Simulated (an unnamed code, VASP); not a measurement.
# Co (Cobalt): VASP beside the unnamed code, part 2 of 2

One calculation is typed for both programs; each brings its own data sets. How far apart do they land? The cell is taken from a series of runs on this material, whose earlier steps may have relaxed, scaled, displaced or heated it; both programs get it as it stands.

VASP 6.6.1 and the unnamed code.

So far: The structure; the unnamed code: relaxation of cell and atoms, PBEsol, DFT+U.

In doubt: warnings of the run leave room for a lower electronic state (step 2), so energies may not be the lowest and differences between runs may mislead.

### 3. VASP: relaxation of cell and atoms, PBEsol, DFT+U

Level of this step: PBEsol, DFT+U (Co d 3.32 eV), spin-polarised from an antiferromagnetic start; plane waves and PAW (Co) (VASP).

The same cell, functional, mesh and smearing now go to VASP, with its own data sets.

Lines of VASP's logs that name or quote its potential files are left out.

File INCAR:

```
SYSTEM = Co
PREC = Accurate
ENCUT = 600
EDIFF = 1E-07
NELM = 200
ISMEAR = 0
SIGMA = 0.1
LREAL = .FALSE.
ALGO = Normal
GGA = PS
NBANDS = 16
ISPIN = 2
MAGMOM = 1.94 -1.94
LDAU = .TRUE.
LDAUTYPE = 2
LDAUL = 2
LDAUU = 3.32
LDAUJ = 0
LDAUPRINT = 1
LASPH = .TRUE.
LMAXMIX = 4
LORBIT = 11
LWAVE = .FALSE.
LCHARG = .FALSE.
ISIF = 3
IBRION = 2
NSW = 80
EDIFFG = -0.005
GGA_COMPAT = .FALSE.
NELMIN = 4
KPAR = 2
```

File POSCAR:

```
Co
1.0
    2.5074000000      0.0000000000      0.0000000000
   -1.2537000000      2.1714720000      0.0000000000
    0.0000000000      0.0000000000      4.0699000000
Co
2
Direct
    0.3333333333      0.6666666667      0.2500000000
    0.6666666667      0.3333333333      0.7500000000
```

File KPOINTS:

```
Automatic mesh
0
Gamma
18 18 10
0 0 0
```

The projector-augmented-wave data sets are Co (PBE family, release 64).

Run with:

```console
$ mpirun -np 2 vasp_std
```

Numbers of over 12 decimals in the logs are rounded to 6 here.

Log:

```text
[banner, memory and clock lines left out]
running    2 mpi-ranks, on    1 nodes
 distrk:  each k-point on    1 cores,    2 groups
 distr:  one band on    1 cores,    1 groups

 POSCAR found type information on POSCAR Co
 POSCAR found :  1 types and       2 ions
|                                                                             |
|               ----> ADVICE to this user running VASP <----                  |
|                                                                             |
|     You enforced a specific xc type in the INCAR file but a different       |
|     [... a line on the potential file left out ...]
|     I HOPE YOU KNOW WHAT YOU ARE DOING!                                     |
|                                                                             |

 LDA part: xc-table for (Slater+PW92), standard interpolation
 POSCAR, INCAR and KPOINTS ok, starting setup
 FFT: planning ... GRIDC
 FFT: planning ... GRID_SOFT
 FFT: planning ... GRID
 WAVECAR not read
 entering main loop
       N       E                     dE             d eps       ncg     rms          rms(c)
DAV:   1     0.874978525546E+02    0.87498E+02   -0.93783E+03 14536   0.169E+03
DAV:   2    -0.870383476220E+01   -0.96202E+02   -0.88950E+02 14280   0.250E+02
DAV:   3    -0.114853777508E+02   -0.27815E+01   -0.27278E+01 17384   0.598E+01
DAV:   4    -0.115255349448E+02   -0.40157E-01   -0.40149E-01 20072   0.560E+00
DAV:   5    -0.115259965741E+02   -0.46163E-03   -0.46162E-03 17664   0.568E-01    0.155E+01
DAV:   6    -0.980720070444E+01    0.17188E+01   -0.12534E+01 15400   0.767E+01    0.770E+00
DAV:   7    -0.954139446023E+01    0.26581E+00   -0.24305E+00 16328   0.288E+01    0.425E+00
DAV:   8    -0.964284472857E+01   -0.10145E+00   -0.15340E-01 20976   0.556E+00    0.221E+00
DAV:   9    -0.967593140035E+01   -0.33087E-01   -0.58401E-02 21472   0.414E+00    0.783E-01
DAV:  10    -0.969189976608E+01   -0.15968E-01   -0.13678E-02 17944   0.315E+00    0.176E-01
DAV:  11    -0.969363147590E+01   -0.17317E-02   -0.18068E-03 19544   0.691E-01    0.120E-01
DAV:  12    -0.969388429033E+01   -0.25281E-03   -0.20260E-04 18736   0.175E-01    0.676E-02
DAV:  13    -0.969403725997E+01   -0.15297E-03   -0.14550E-04 19152   0.197E-01    0.247E-02
DAV:  14    -0.969405398447E+01   -0.16725E-04   -0.42624E-05 21584   0.864E-02    0.549E-03
DAV:  15    -0.969405332393E+01    0.66054E-06   -0.16138E-06 15856   0.130E-02    0.425E-03
DAV:  16    -0.969405376907E+01   -0.44514E-06   -0.31416E-07 12440   0.119E-02    0.113E-03
DAV:  17    -0.969405381026E+01   -0.41194E-07   -0.82484E-08  7992   0.387E-03
   1 F= -.96940538E+01 E0= -.96904312E+01  d E =-.969405E+01  mag=    -0.0000
[... from here on, the cycles between the ionic steps are left out ...]
   2 F= -.98886486E+01 E0= -.98863821E+01  d E =-.194595E+00  mag=     0.0000
   3 F= -.98910622E+01 E0= -.98886471E+01  d E =-.197008E+00  mag=    -0.0000
   4 F= -.98976218E+01 E0= -.98946905E+01  d E =-.655966E-02  mag=     0.0000
   5 F= -.99001664E+01 E0= -.98974371E+01  d E =-.910429E-02  mag=    -0.0000
   6 F= -.99001629E+01 E0= -.98974261E+01  d E =-.910076E-02  mag=     0.0000
   7 F= -.99001860E+01 E0= -.98974706E+01  d E =-.231255E-04  mag=     0.0000
   8 F= -.99001882E+01 E0= -.98974680E+01  d E =-.252975E-04  mag=     0.0000
 curvature:  -0.43 expect dE=-0.396E-05 dE for cont linesearch -0.197E-09
 trial: gam=-0.07680 g(F)=  0.154E-46 g(S)=  0.929E-05 ort =-0.198E-06 (trialstep = 0.875E+00)
 search vector abs. value=  0.982E-05
 bond charge predicted
       N       E                     dE             d eps       ncg     rms          rms(c)
DAV:   1    -0.990029963308E+01   -0.11138E-03   -0.12254E-03 14544   0.632E-01    0.827E-02
DAV:   2    -0.990020841815E+01    0.91215E-04   -0.48607E-04 15248   0.461E-01    0.521E-02
DAV:   3    -0.990019342877E+01    0.14989E-04   -0.47072E-05 15200   0.155E-01    0.231E-02
DAV:   4    -0.990019216593E+01    0.12628E-05   -0.14776E-06 18096   0.175E-02    0.782E-03
DAV:   5    -0.990019142304E+01    0.74289E-06   -0.61426E-07 19168   0.846E-03    0.201E-03
DAV:   6    -0.990019145776E+01   -0.34722E-07   -0.10133E-07  7792   0.383E-03
   9 F= -.99001915E+01 E0= -.98974805E+01  d E =-.324816E-05  mag=    -0.0000
 trial-energy change:   -0.000003  1 .order   -0.000002   -0.000008    0.000003
 step:   0.6886(harm=  0.6280)  dis= 0.00000  next Energy=    -9.900192 (dE=-0.358E-05)
 reached required accuracy - stopping structural energy minimisation
```

Parts of OUTCAR (step 3):

```text
ion  position               nearest neighbor table
   1  0.333  0.667  0.250-   2 2.50   2 2.50   2 2.50   2 2.50   2 2.50   2 2.50
   2  0.667  0.333  0.750-   1 2.50   1 2.50   1 2.50   1 2.50   1 2.50   1 2.50

  LATTYP: Found a hexagonal cell.
 ALAT       =     2.5074000000
 C/A-ratio  =     1.6231554598

 Subroutine GETGRP returns: Found 24 space group operations
 (whereof 12 operations were pure point group operations)

The static configuration has the point symmetry D_3d.
 The point group associated with its full space group is D_6h.

 Found    222 irreducible k-points:

   k-points           NKPTS =    222   k-points in BZ     NKDIM =    222   number of bands    NBANDS=     16

   dimension x,y,z NGX =    20 NGY =   20 NGZ =   36
   dimension x,y,z NGXF=    40 NGYF=   40 NGZF=   72

   ENCUT  =  600.0 eV  44.10 Ry    6.64 a.u.   5.01  5.01  8.13*2*pi/ulx,y,z

   NELECT =      18.0000    total number of electrons

 k-points in reciprocal lattice and weights: Automatic mesh
   0.00000000  0.00000000  0.00000000       0.000
   0.05555556  0.00000000  0.00000000       0.002
   0.11111111  0.00000000  0.00000000       0.002
   0.16666667  0.00000000  0.00000000       0.002
   0.22222222  0.00000000  0.00000000       0.002
   0.27777778  0.00000000  0.00000000       0.002
   0.33333333  0.00000000  0.00000000       0.002
   0.38888889 -0.00000000  0.00000000       0.002
   0.44444444  0.00000000  0.00000000       0.002
[...]
0.27777778  0.00000000  0.20000000       0.004
[...]
atom =   2  type =  1  l = 2

 onsite density matrix

spin component  1

  0.6142 -0.0000 -0.0000  0.0000 -0.0000
 -0.0000  0.2845 -0.0000  0.0000 -0.0000
 -0.0000 -0.0000  0.8701 -0.0000 -0.0000
  0.0000  0.0000 -0.0000  0.2845 -0.0000
 -0.0000 -0.0000 -0.0000 -0.0000  0.6142

spin component  2

  0.9367  0.0000  0.0000  0.0000 -0.0000
  0.0000  0.9432  0.0000 -0.0000  0.0000
  0.0000  0.0000  0.8960  0.0000 -0.0000
  0.0000 -0.0000  0.0000  0.9432  0.0000
 -0.0000  0.0000 -0.0000  0.0000  0.9367

 occupancies and eigenvectors

  o =  0.2845  v =  0.0000  1.0000 -0.0000 -0.0000 -0.0000  0.0000  0.0000  0.0000  0.0000  0.0000      0.0000  0.0000  0.0000  0.0000  0.0000  0.0000  0.0000  0.0000  0.0000  0.0000
  o =  0.2845  v =  0.0000 -0.0000 -0.0000 -1.0000 -0.0000  0.0000  0.0000  0.0000  0.0000  0.0000      0.0000  0.0000  0.0000  0.0000  0.0000  0.0000  0.0000  0.0000  0.0000  0.0000
  o =  0.6142  v =  0.0164  0.0000  0.0000 -0.0000  0.9999  0.0000  0.0000  0.0000  0.0000  0.0000      0.0000  0.0000  0.0000  0.0000  0.0000  0.0000  0.0000  0.0000  0.0000  0.0000
  o =  0.6142  v = -0.9999  0.0000  0.0000 -0.0000  0.0164  0.0000  0.0000  0.0000  0.0000  0.0000      0.0000  0.0000  0.0000  0.0000  0.0000  0.0000  0.0000  0.0000  0.0000  0.0000
  o =  0.8701  v =  0.0000 -0.0000 -1.0000 -0.0000  0.0000  0.0000  0.0000  0.0000  0.0000  0.0000      0.0000  0.0000  0.0000  0.0000  0.0000  0.0000  0.0000  0.0000  0.0000  0.0000
  o =  0.8960  v =  0.0000  0.0000  0.0000  0.0000  0.0000  0.0000 -0.0000 -1.0000  0.0000 -0.0000      0.0000  0.0000  0.0000  0.0000  0.0000  0.0000  0.0000  0.0000  0.0000  0.0000
  o =  0.9367  v =  0.0000  0.0000  0.0000  0.0000  0.0000  1.0000 -0.0000 -0.0000 -0.0000  0.0002      0.0000  0.0000  0.0000  0.0000  0.0000  0.0000  0.0000  0.0000  0.0000  0.0000
  o =  0.9367  v =  0.0000  0.0000  0.0000  0.0000  0.0000 -0.0002 -0.0000 -0.0000 -0.0000  1.0000      0.0000  0.0000  0.0000  0.0000  0.0000  0.0000  0.0000  0.0000  0.0000  0.0000
  o =  0.9432  v =  0.0000  0.0000  0.0000  0.0000  0.0000  0.0000  1.0000 -0.0000 -0.0000  0.0000      0.0000  0.0000  0.0000  0.0000  0.0000  0.0000  0.0000  0.0000  0.0000  0.0000
  o =  0.9432  v =  0.0000  0.0000  0.0000  0.0000  0.0000 -0.0000 -0.0000 -0.0000 -1.0000 -0.0000      0.0000  0.0000  0.0000  0.0000  0.0000  0.0000  0.0000  0.0000  0.0000  0.0000

 average (electrostatic) potential at core
       1 -78.1598       2 -78.1598

 E-fermi :   9.8775

 spin component 1
 k-point     1 :       0.0000    0.0000    0.0000
  band No.  band energies     occupation
    ...
      6       6.9856      1.00000
      7       6.9856      1.00000
      8       8.5649      1.00000
      9       9.0133      1.00000
     10       9.0133      1.00000
     11      11.8588      0.00000
     12      11.8588      0.00000
     13      14.5033      0.00000
     14      31.1041      0.00000
     15      33.1802      0.00000
    ...

 k-point     2 :       0.0556    0.0000    0.0000
  band No.  band energies     occupation
    ...
      6       6.7896      1.00000
      7       6.9716      1.00000
      8       8.7174      1.00000
      9       8.9636      1.00000
     10       9.0748      1.00000
     11      11.8474      0.00000
     12      11.9504      0.00000
     13      14.5228      0.00000
     14      31.2545      0.00000
     15      32.3539      0.00000
    ...

 k-point     3 :       0.1111    0.0000    0.0000
  band No.  band energies     occupation
    ...
      6       6.6988      1.00000
      7       6.9315      1.00000
      8       8.8296      1.00000
      9       8.9762      1.00000
     10       9.2546      1.00000
     11      11.8147      0.00000
     12      12.2560      0.00000
     13      14.5869      0.00000
     14      30.0996      0.00000
     15      31.6865      0.00000
    ...

 k-point     4 :       0.1667    0.0000    0.0000
  band No.  band energies     occupation
    ...
      6       6.8703      1.00000
      7       6.9102      1.00000
      8       8.6592      1.00000
      9       9.1302      1.00000
     10       9.5380      1.00000
     11      11.7650      0.00000
     12      12.8203      0.00000
     13      14.7118      0.00000
     14      27.4761      0.00000
     15      31.8994      0.00000
    ...

 k-point     5 :       0.2222    0.0000    0.0000
  band No.  band energies     occupation
    ...
      5       6.7956      1.00000
      6       6.9700      1.00000
      7       7.1350      1.00000
      8       8.5489      1.00000
      9       9.1439      1.00000
     10       9.9003      0.37352
     11      11.7049      0.00000
     12      13.6308      0.00000
     13      14.9215      0.00000
     14      24.8849      0.00000
    ...

 k-point     6 :       0.2778    0.0000    0.0000
  band No.  band energies     occupation
    ...
      5       6.7166      1.00000
      6       7.2694      1.00000
      7       7.3359      1.00000
      8       8.6564      1.00000
      9       9.0666      1.00000
     10      10.3060      0.00000
     11      11.6418      0.00000
     12      14.6332      0.00000
     13      15.2311      0.00000
     14      22.4511      0.00000
    ...

  Total        0.0047918      0.0047918      0.0045687      0.0000000      0.0000000      0.0000000
  in kB        0.3488343      0.3488342      0.3325935      0.0000000      0.0000000      0.0000000
  external PRESSURE =       0.3434207 kB  Pullay stress =       0.0000000 kB

  energy-cutoff  :      600.00
  volume of cell :       22.01
      direct lattice vectors                 reciprocal lattice vectors
     2.404331118 -0.000000000  0.000000000     0.415916091  0.240129277  0.000000000
    -1.202165559  2.082211742  0.000000000     0.000000000  0.480258554 -0.000000000
    -0.000000000  0.000000000  4.396137498    -0.000000000 -0.000000000  0.227472412

 POSITION                                       TOTAL-FORCE (eV/Angst)
 -----------------------------------------------------------------------------------
     -0.00000      1.38814      1.09903        -0.000000     -0.000000      0.000000
      1.20217      0.69407      3.29710         0.000000      0.000000      0.000000
 -----------------------------------------------------------------------------------
    total drift:                                0.000000     -0.000000     -0.000000

  FREE ENERGIE OF THE ION-ELECTRON SYSTEM (eV)
  ---------------------------------------------------
  free  energy   TOTEN  =        -9.9001914578 eV

  energy  without entropy=       -9.8947694508  energy(sigma->0) =       -9.89748045

 reached required accuracy - stopping structural energy minimisation

 total charge
# of ion       s       p       d       tot
------------------------------------------
    1        0.494   0.519   7.295   8.308
    2        0.494   0.519   7.295   8.308
--------------------------------------------------
tot          0.988   1.038  14.589  16.615

 magnetization (x)
# of ion       s       p       d       tot
------------------------------------------
    1       -0.007   0.001   1.990   1.983
    2        0.007  -0.001  -1.990  -1.983
--------------------------------------------------
tot          0.000   0.000   0.000   0.000

[... 1 further part left out ...]
```

CONTCAR:

```
Co
   1.00000000000000
     2.4043311180092308   -0.0000000000000000    0.0000000000000000
    -1.2021655590046154    2.0822117420650876    0.0000000000000000
    -0.0000000000000000    0.0000000000000000    4.3961374981780761
  Co
     2
Direct
     0.3333333332999970    0.6666666667000030    0.2500000000000000
     0.6666666667000030    0.3333333332999970    0.7500000000000000
```

The magnetic state follows from one typed start and may not be the lowest. A U on the itinerant d states of such a compound is hard to justify; it moves the bands at the Fermi level and favours large moments.

### 4. Comparison

Known differences besides the potentials themselves: VASP starts from the moments at which the unnamed code ended; U acts on the PAW sphere in VASP and on atomic orbitals in the unnamed code, so only states and trends compare; the data sets hold 34 valence electrons in the unnamed code (on its default PAW (the set named soft_2) files) and 18 in VASP; the cutoff is 420 eV in the unnamed code and 600 eV in VASP; the unnamed code makes its cores anew for this functional, VASP keeps those of its PBE data sets; the unnamed code adds a Pulay correction to the stress that steers its cell, VASP none; site moments are counted in spheres of each program's own size. Total energies have different zeros and are not compared.

Both answers:

| quantity | unnamed code | VASP | difference |
| --- | --- | --- | --- |
| volume (Å³) | 22.64 | 22.01 | +2.85 % |
| edge a after relaxation, in the typed setting (Å) | 2.433 | 2.404 | +1.17 % |
| edge c after relaxation, in the typed setting (Å) | 4.417 | 4.396 | +0.48 % |
| moment on Co1 (μB) | 1.94 | 1.98 | -0.04 |
| moment on Co2 (μB) | -1.94 | -1.98 | +0.04 |

### 5. What came out

```
difference in volume (relaxation of cell and atoms, PBEsol, DFT+U) : 2.8 %
```

**Reading.** The difference in volume is 2.8 % (relaxation of cell and atoms, PBEsol, DFT+U). The data sets hold unlike numbers of valence electrons (34 in the unnamed code and 18 in VASP), so part of the differences may come from the potentials. What causes the difference of the relaxation of cell and atoms, PBEsol, DFT+U pair stays open here. 1 further pair of this series is not shown here. How closely two codes agree says nothing of how well the functional describes the real material.

[Lines on the potential files, build, host, timing and source positions are cut from VASP's logs without a mark.]

[Logs are printed without paths, hosts, clocks, repeated set-up lines and the standing remarks that a program may print on its own settings, such as how far it seeks lower states.]

[Hosts, paths, dates, database ids (printed as entryN), source tags and the programs' standing remarks are cut or masked in the printed files.]

[VASP runs that did not converge can be left out without a line of their own.]
